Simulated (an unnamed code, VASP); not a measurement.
# Cross-check of AgAs3 between VASP and the unnamed code

One calculation is typed for both programs; each brings its own data sets. How far apart do they land? The cell is taken from a series of runs on this material, whose earlier steps may have relaxed, scaled, displaced or heated it; both programs get it as it stands.

Main program and level: unnamed code; plane waves, with VASP 6.6.1 beside it; LDA.

The structure was built from a prototype and need not be the compound's stable phase.

### 1. Starting point

The structure is cubic, space group Im-3m (No. 229). The conventional cell has a = 5.575 Å, b = 5.575 Å, c = 5.575 Å, α = 90.00°, β = 90.00°, γ = 90.00°. Nearest to Ag lie 6 As at 2.79 Å. Nearest to As lie 4 As at 2.79 Å and 2 Ag at 2.79 Å. As first built, before any earlier steps moved the atoms or strained the cell (in the runner's words): all Au replaced by Ag and Sb replaced by As in the Im-3m structure of Sb3Au. Farther neighbours are not listed.

### 2. VASP: relaxation of cell and atoms, LDA

The relaxed volume is the usual yardstick between codes: in a stiff, nearly cubic crystal its relative difference is about their pressure difference at one cell divided by the bulk modulus.

Lines of VASP's logs that name or quote its potential files are left out.

Input file INCAR:

```
SYSTEM = AgAs3
ALGO = Normal
EDIFF = 1E-7
EDIFFG = -0.02
ENCUT = 600
GGA = CA
IBRION = 2
ISIF = 3
ISMEAR = -1
LASPH = .TRUE.
LCHARG = .FALSE.
LREAL = .FALSE.
LWAVE = .FALSE.
NELM = 80
NSW = 70
PREC = Accurate
SIGMA = 0.05
```

Input file POSCAR:

```
AgAs3
1.0
   -2.7876745000      2.7876745000      2.7876745000
    2.7876745000     -2.7876745000      2.7876745000
    2.7876745000      2.7876745000     -2.7876745000
Ag As
1 3
Direct
    0.0000000000      0.0000000000      0.0000000000
    0.5000000000      0.5000000000      0.0000000000
    0.5000000000      0.0000000000      0.5000000000
    0.0000000000      0.5000000000      0.5000000000
```

Input file KPOINTS:

```
k-points
0
G
  6 6 6
  0 0 0
```

The projector-augmented-wave data sets are Ag and As (LDA family, release 64).

Started as:

```console
$ mpirun -np 1 vasp_std > vasp.out
```

Numbers of over 12 decimals in the logs are rounded to 6 here.

The log of the run:

```text
[banner, memory and clock lines left out]
POSCAR found type information on POSCAR AgAs
 POSCAR found :  2 types and       4 ions
 LDA part: xc-table for (Slater(with rela. corr.)+CA(PZ))
 , standard interpolation
 POSCAR, INCAR and KPOINTS ok, starting setup
 FFT: planning ... GRIDC
 FFT: planning ... GRID_SOFT
 FFT: planning ... GRID
 WAVECAR not read
 entering main loop
N       E                     dE             d eps       ncg     rms          rms(c)
DAV:   1     0.132883060191E+03    0.13288E+03   -0.12384E+04   544   0.149E+03
DAV:   2    -0.124262470562E+02   -0.14531E+03   -0.14240E+03   688   0.250E+02
DAV:   3    -0.193803464740E+02   -0.69541E+01   -0.68277E+01   678   0.543E+01
DAV:   4    -0.194762956787E+02   -0.95949E-01   -0.95562E-01   641   0.600E+00
DAV:   5    -0.194773565013E+02   -0.10608E-02   -0.10605E-02   692   0.619E-01    0.612E+00
DAV:   6    -0.189706510228E+02    0.50671E+00   -0.63329E+00   576   0.269E+01    0.613E+00
DAV:   7    -0.188753957496E+02    0.95255E-01   -0.56703E-01   561   0.837E+00    0.263E+00
DAV:   8    -0.188678454301E+02    0.75503E-02   -0.14087E-01   609   0.350E+00    0.526E-01
DAV:   9    -0.188623246048E+02    0.55208E-02   -0.30416E-02   573   0.204E+00    0.143E-01
DAV:  10    -0.188622118951E+02    0.11271E-03   -0.18173E-03   649   0.254E-01    0.430E-02
DAV:  11    -0.188621912415E+02    0.20654E-04   -0.22979E-04   623   0.146E-01    0.166E-02
DAV:  12    -0.188621904091E+02    0.83246E-06   -0.25084E-05   596   0.392E-02    0.959E-03
DAV:  13    -0.188621880702E+02    0.23388E-05   -0.43838E-06   642   0.215E-02    0.430E-03
DAV:  14    -0.188621876964E+02    0.37382E-06   -0.25200E-06   594   0.153E-02    0.156E-03
DAV:  15    -0.188621877091E+02   -0.12695E-07   -0.27475E-07   504   0.420E-03
   1 F= -.18862188E+02 E0= -.18849496E+02  d E =-.188622E+02
       N       E                     dE             d eps       ncg     rms          rms(c)
DAV:   1    -0.307485255656E+02   -0.11886E+02   -0.16890E+02   560   0.127E+02    0.244E+01
DAV:   2    -0.224458603209E+02    0.83027E+01   -0.16034E+02   562   0.100E+02    0.143E+01
DAV:   3    -0.196604687991E+02    0.27854E+01   -0.10542E+01   550   0.399E+01    0.388E+00
DAV:   4    -0.192939781129E+02    0.36649E+00   -0.22568E+00   557   0.114E+01    0.313E+00
DAV:   5    -0.192512938432E+02    0.42684E-01   -0.37068E-01   615   0.626E+00    0.909E-01
DAV:   6    -0.192437040743E+02    0.75898E-02   -0.10256E-01   587   0.345E+00    0.400E-01
DAV:   7    -0.192423009027E+02    0.14032E-02   -0.99726E-03   595   0.106E+00    0.114E-01
DAV:   8    -0.192421672520E+02    0.13365E-03   -0.19883E-03   559   0.413E-01    0.465E-02
DAV:   9    -0.192421544263E+02    0.12826E-04   -0.24344E-04   602   0.167E-01    0.137E-02
DAV:  10    -0.192421507896E+02    0.36367E-05   -0.15882E-05   631   0.240E-02    0.903E-03
DAV:  11    -0.192421499846E+02    0.80498E-06   -0.70022E-06   604   0.316E-02    0.251E-03
DAV:  12    -0.192421499225E+02    0.62096E-07   -0.74336E-07   570   0.933E-03
   2 F= -.19242150E+02 E0= -.19230767E+02  d E =-.379962E+00
       N       E                     dE             d eps       ncg     rms          rms(c)
DAV:   1    -0.201992501174E+02   -0.95710E+00   -0.15165E+01   557   0.405E+01    0.721E+00
DAV:   2    -0.194180084918E+02    0.78124E+00   -0.31416E+00   592   0.222E+01    0.340E+00
DAV:   3    -0.193749482344E+02    0.43060E-01   -0.14362E-01   556   0.294E+00    0.195E+00
DAV:   4    -0.193533204826E+02    0.21628E-01   -0.97172E-02   591   0.154E+00    0.221E-01
DAV:   5    -0.193518127066E+02    0.15078E-02   -0.13368E-02   574   0.130E+00    0.387E-01
DAV:   6    -0.193516404148E+02    0.17229E-03   -0.28987E-03   570   0.635E-01    0.494E-02
DAV:   7    -0.193516105097E+02    0.29905E-04   -0.21452E-04   602   0.210E-01    0.190E-02
DAV:   8    -0.193516091851E+02    0.13246E-05   -0.18009E-05   575   0.297E-02    0.131E-02
DAV:   9    -0.193516077419E+02    0.14432E-05   -0.40001E-06   609   0.228E-02    0.238E-03
DAV:  10    -0.193516076943E+02    0.47514E-07   -0.96333E-07   603   0.772E-03
   3 F= -.19351608E+02 E0= -.19339749E+02  d E =-.489420E+00
[... lines that VASP prints between these steps are left out, but for these:]
 reached required accuracy - stopping structural energy minimisation
```

Hardware: 1 MPI rank of an x86-64 processor (model not recorded), shared host.

Parts of OUTCAR (step 2):

```text
 ion  position               nearest neighbor table
   1  0.000  0.000  0.000-   2 2.79   3 2.79   4 2.79   4 2.79   3 2.79   2 2.79
   2  0.500  0.500  0.000-   1 2.79   3 2.79   4 2.79   3 2.79   4 2.79   1 2.79
   3  0.500  0.000  0.500-   1 2.79   2 2.79   4 2.79   2 2.79   1 2.79   4 2.79
   4  0.000  0.500  0.500-   1 2.79   2 2.79   3 2.79   1 2.79   2 2.79   3 2.79

----------------------------------------------------------------------------------------

  volume of cell :      86.6535

  direct lattice vectors                    reciprocal lattice vectors
    -2.787674500  2.787674500  2.787674500     0.000000000  0.179360969  0.179360969
     2.787674500 -2.787674500  2.787674500     0.179360969  0.000000000  0.179360969
     2.787674500  2.787674500 -2.787674500     0.179360969  0.179360969  0.000000000

 Following reciprocal coordinates:
            Coordinates               Weight
  0.000000  0.000000  0.000000      1.000000
  0.166667  0.000000  0.000000     12.000000
  0.333333  0.000000  0.000000     12.000000
  0.500000  0.000000  0.000000      6.000000
  0.166667  0.166667  0.000000     24.000000
  0.333333  0.166667  0.000000     48.000000
  0.333333  0.333333  0.000000      8.000000
  0.166667  0.166667  0.166667      8.000000
  0.333333  0.166667  0.166667     12.000000
 -0.166667  0.166667  0.166667      6.000000
 -0.333333  0.333333  0.166667     24.000000
  0.500000  0.500000  0.166667     12.000000
 -0.333333  0.500000  0.166667     24.000000
 -0.333333  0.333333  0.333333      6.000000
  0.500000  0.500000  0.333333     12.000000
  0.500000  0.500000  0.500000      1.000000
   k-points           NKPTS =     16   k-points in BZ     NKDIM =     16   number of bands    NBANDS=     17
   number of dos      NEDOS =    301   number of ions     NIONS =      4
   total plane-waves  NPLWV =  64000
[...]
7       1.6945      2.00000
      8       1.8201      2.00000
      9       2.8253      2.00000
     10       3.0530      2.00000
     11       3.5341      2.00000
     12       5.0523      2.00000
     13       5.6745      2.00000
     14       6.6815      0.89003
     15       8.8558      0.00000
     16      10.2932      0.00000
     17      11.4280      0.00000

 k-point     6 :       0.3333    0.1667    0.0000
  band No.  band energies     occupation
      1      -6.1608      2.00000
      2      -4.7314      2.00000
      3      -2.9619      2.00000
      4       0.7003      2.00000
      5       0.8534      2.00000
      6       1.1535      2.00000
      7       1.6864      2.00000
      8       1.7901      2.00000
      9       2.2293      2.00000
     10       3.3806      2.00000
     11       4.5245      2.00000
     12       5.7950      2.00000
     13       6.5874      1.68114
     14       7.0726      0.00064
     15       8.4620      0.00000
     16       9.4647      0.00000
     17      11.6915      0.00000

 k-point     7 :       0.3333    0.3333    0.0000
  band No.  band energies     occupation
      1      -5.3606      2.00000
      2      -5.3606      2.00000
      3      -3.4632      2.00000
      4       0.8348      2.00000
      5       0.8348      2.00000
      6       1.4590      2.00000
      7       1.5202      2.00000
      8       1.7334      2.00000
      9       1.7334      2.00000
     10       4.1127      2.00000
     11       4.1127      2.00000
     12       5.4064      2.00000
     13       7.7645      0.00000
     14       7.7645      0.00000
     15       8.8618      0.00000
     16       9.9109      0.00000
     17       9.9109      0.00000

 k-point     8 :       0.1667    0.1667    0.1667
  band No.  band energies     occupation
      1      -6.3215      2.00000
      2      -3.8681      2.00000
      3      -3.8681      2.00000
      4       0.9146      2.00000
      5       0.9146      2.00000
      6       1.3180      2.00000
      7       1.5952      2.00000
      8       1.5952      2.00000
      9       1.8086      2.00000
     10       4.0710      2.00000
     11       5.2114      2.00000
     12       5.2114      2.00000
     13       7.4616      0.00000
     14       7.4616      0.00000
     15       9.0573      0.00000
     16       9.0573      0.00000
     17       9.4666      0.00000

------------------------ aborting loop because EDIFF is reached ----------------------------------------

  FORCE on cell =-STRESS in cart. coord.  units (eV):
  Direction    XX          YY          ZZ          XY          YZ          ZX
  --------------------------------------------------------------------------------------
  augment    82.09704    82.09704    82.09704    -0.00000    -0.00000    -0.00000
  -------------------------------------------------------------------------------------
  Total       -0.0168211     -0.0168211     -0.0168211      0.0000000      0.0000000      0.0000000
  in kB       -0.3629237     -0.3629237     -0.3629237      0.0000000      0.0000000      0.0000000
  external PRESSURE =      -0.3629237 kB  Pullay stress =       0.0000000 kB

 VOLUME and BASIS-vectors are now :
 -----------------------------------------------------------------------------
  energy-cutoff  :      600.00
  volume of cell :       74.26
      direct lattice vectors                 reciprocal lattice vectors
    -2.647870453  2.647870453  2.647870453     0.000000000  0.188830990  0.188830990
     2.647870453 -2.647870453  2.647870453     0.188830990  0.000000000  0.188830990
     2.647870453  2.647870453 -2.647870453     0.188830990  0.188830990  0.000000000

 POSITION                                       TOTAL-FORCE (eV/Angst)
 -----------------------------------------------------------------------------------
      0.00000      0.00000     -0.00000        -0.000000      0.000000     -0.000000
      0.00000      0.00000      2.64787         0.000000      0.000000     -0.000000
      0.00000      2.64787      0.00000        -0.000000     -0.000000     -0.000000
      2.64787      0.00000      0.00000         0.000000      0.000000      0.000000
 -----------------------------------------------------------------------------------
    total drift:                               -0.000000      0.000000      0.000000

  FREE ENERGIE OF THE ION-ELECTRON SYSTEM (eV)
  ---------------------------------------------------
  free  energy   TOTEN  =       -19.3516076943 eV

  energy  without entropy=      -19.3278904772  energy(sigma->0) =      -19.33974909

 reached required accuracy - stopping structural energy minimisation

[... 8 further parts left out ...]
```

CONTCAR:

```
AgAs3
   1.00000000000000
    -2.6478704531089163    2.6478704531089163    2.6478704531089163
     2.6478704531089163   -2.6478704531089163    2.6478704531089163
     2.6478704531089163    2.6478704531089163   -2.6478704531089163
  Ag              As
     1     3
Direct
     0.0000000000000000    0.0000000000000000    0.0000000000000000
     0.5000000000000000    0.5000000000000000    0.0000000000000000
     0.5000000000000000    0.0000000000000000    0.5000000000000000
     0.0000000000000000    0.5000000000000000    0.5000000000000000
```

[end of part 1 of 2]

[Lines on the potential files, build, host, timing and source positions are cut from VASP's logs without a mark.]

[Logs are printed without paths, hosts, clocks, repeated set-up lines and the standing remarks that a program may print on its own settings, such as how far it seeks lower states.]

[Hosts, paths, dates, database ids (printed as entryN), source tags and the programs' standing remarks are cut or masked in the printed files.]

[VASP runs that did not converge can be left out without a line of their own.]
